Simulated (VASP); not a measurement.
# CuPd3: single point with PBEsol

CuPd3:

```
CELL_PARAMETERS angstrom
-1.91794 1.91794 3.93809
1.91794 -1.91794 3.93809
1.91794 1.91794 -3.93809
ATOMIC_POSITIONS crystal
Pd 0.50000 0.50000 0.00000
Pd 0.25000 0.75000 0.50000
Pd 0.75000 0.25000 0.50000
Cu 0.00000 0.00000 0.00000
```

This cell differs from its parent crystal: volume scaled by 1.02.

```
Program             : VASP 6.6.1
Task                : single point
Functional          : PBEsol
Potentials or basis : VASP PAW PBE potentials, release 64 (Pd, Cu)
Cutoff              : 520 eV
k mesh              : 10 × 10 × 10
Occupations         : fermi-dirac, width 0.05 eV
Spin                : no spin polarisation
```

```yaml
Pressure: -7.9 GPa
```

Stress tensor (GPa, compression positive):
```
-7.68  0.00  0.00
 0.00 -7.68  0.00
 0.00  0.00 -8.24
```

Levels at points of the mesh, in eV from the Fermi level:
```
           k point  band 19  band 20  band 21  band 22  band 23  band 24
(0.00, 0.00, 0.00)    -0.04    -0.04     0.51     2.60     7.95     7.95
(0.50, 0.00, 0.00)    -0.86    -0.42    -0.21     0.35     4.04     4.95
(0.50, 0.50, 0.00)    -0.16     0.04     0.54     0.78     1.36     2.39
(0.50, 0.50, 0.50)     0.01     0.01     0.03     0.51     3.09     3.09
```

Run time: 4.1 min on 1 thread of Intel(R) Xeon(R) Platinum 8259CL CPU @ 2.50GHz (Skylake/Cascade Lake), with other jobs on the host, peak memory 0.31 GiB.

Caveat: the PAW data sets were made with another functional, which shifts forces and pressure a little.
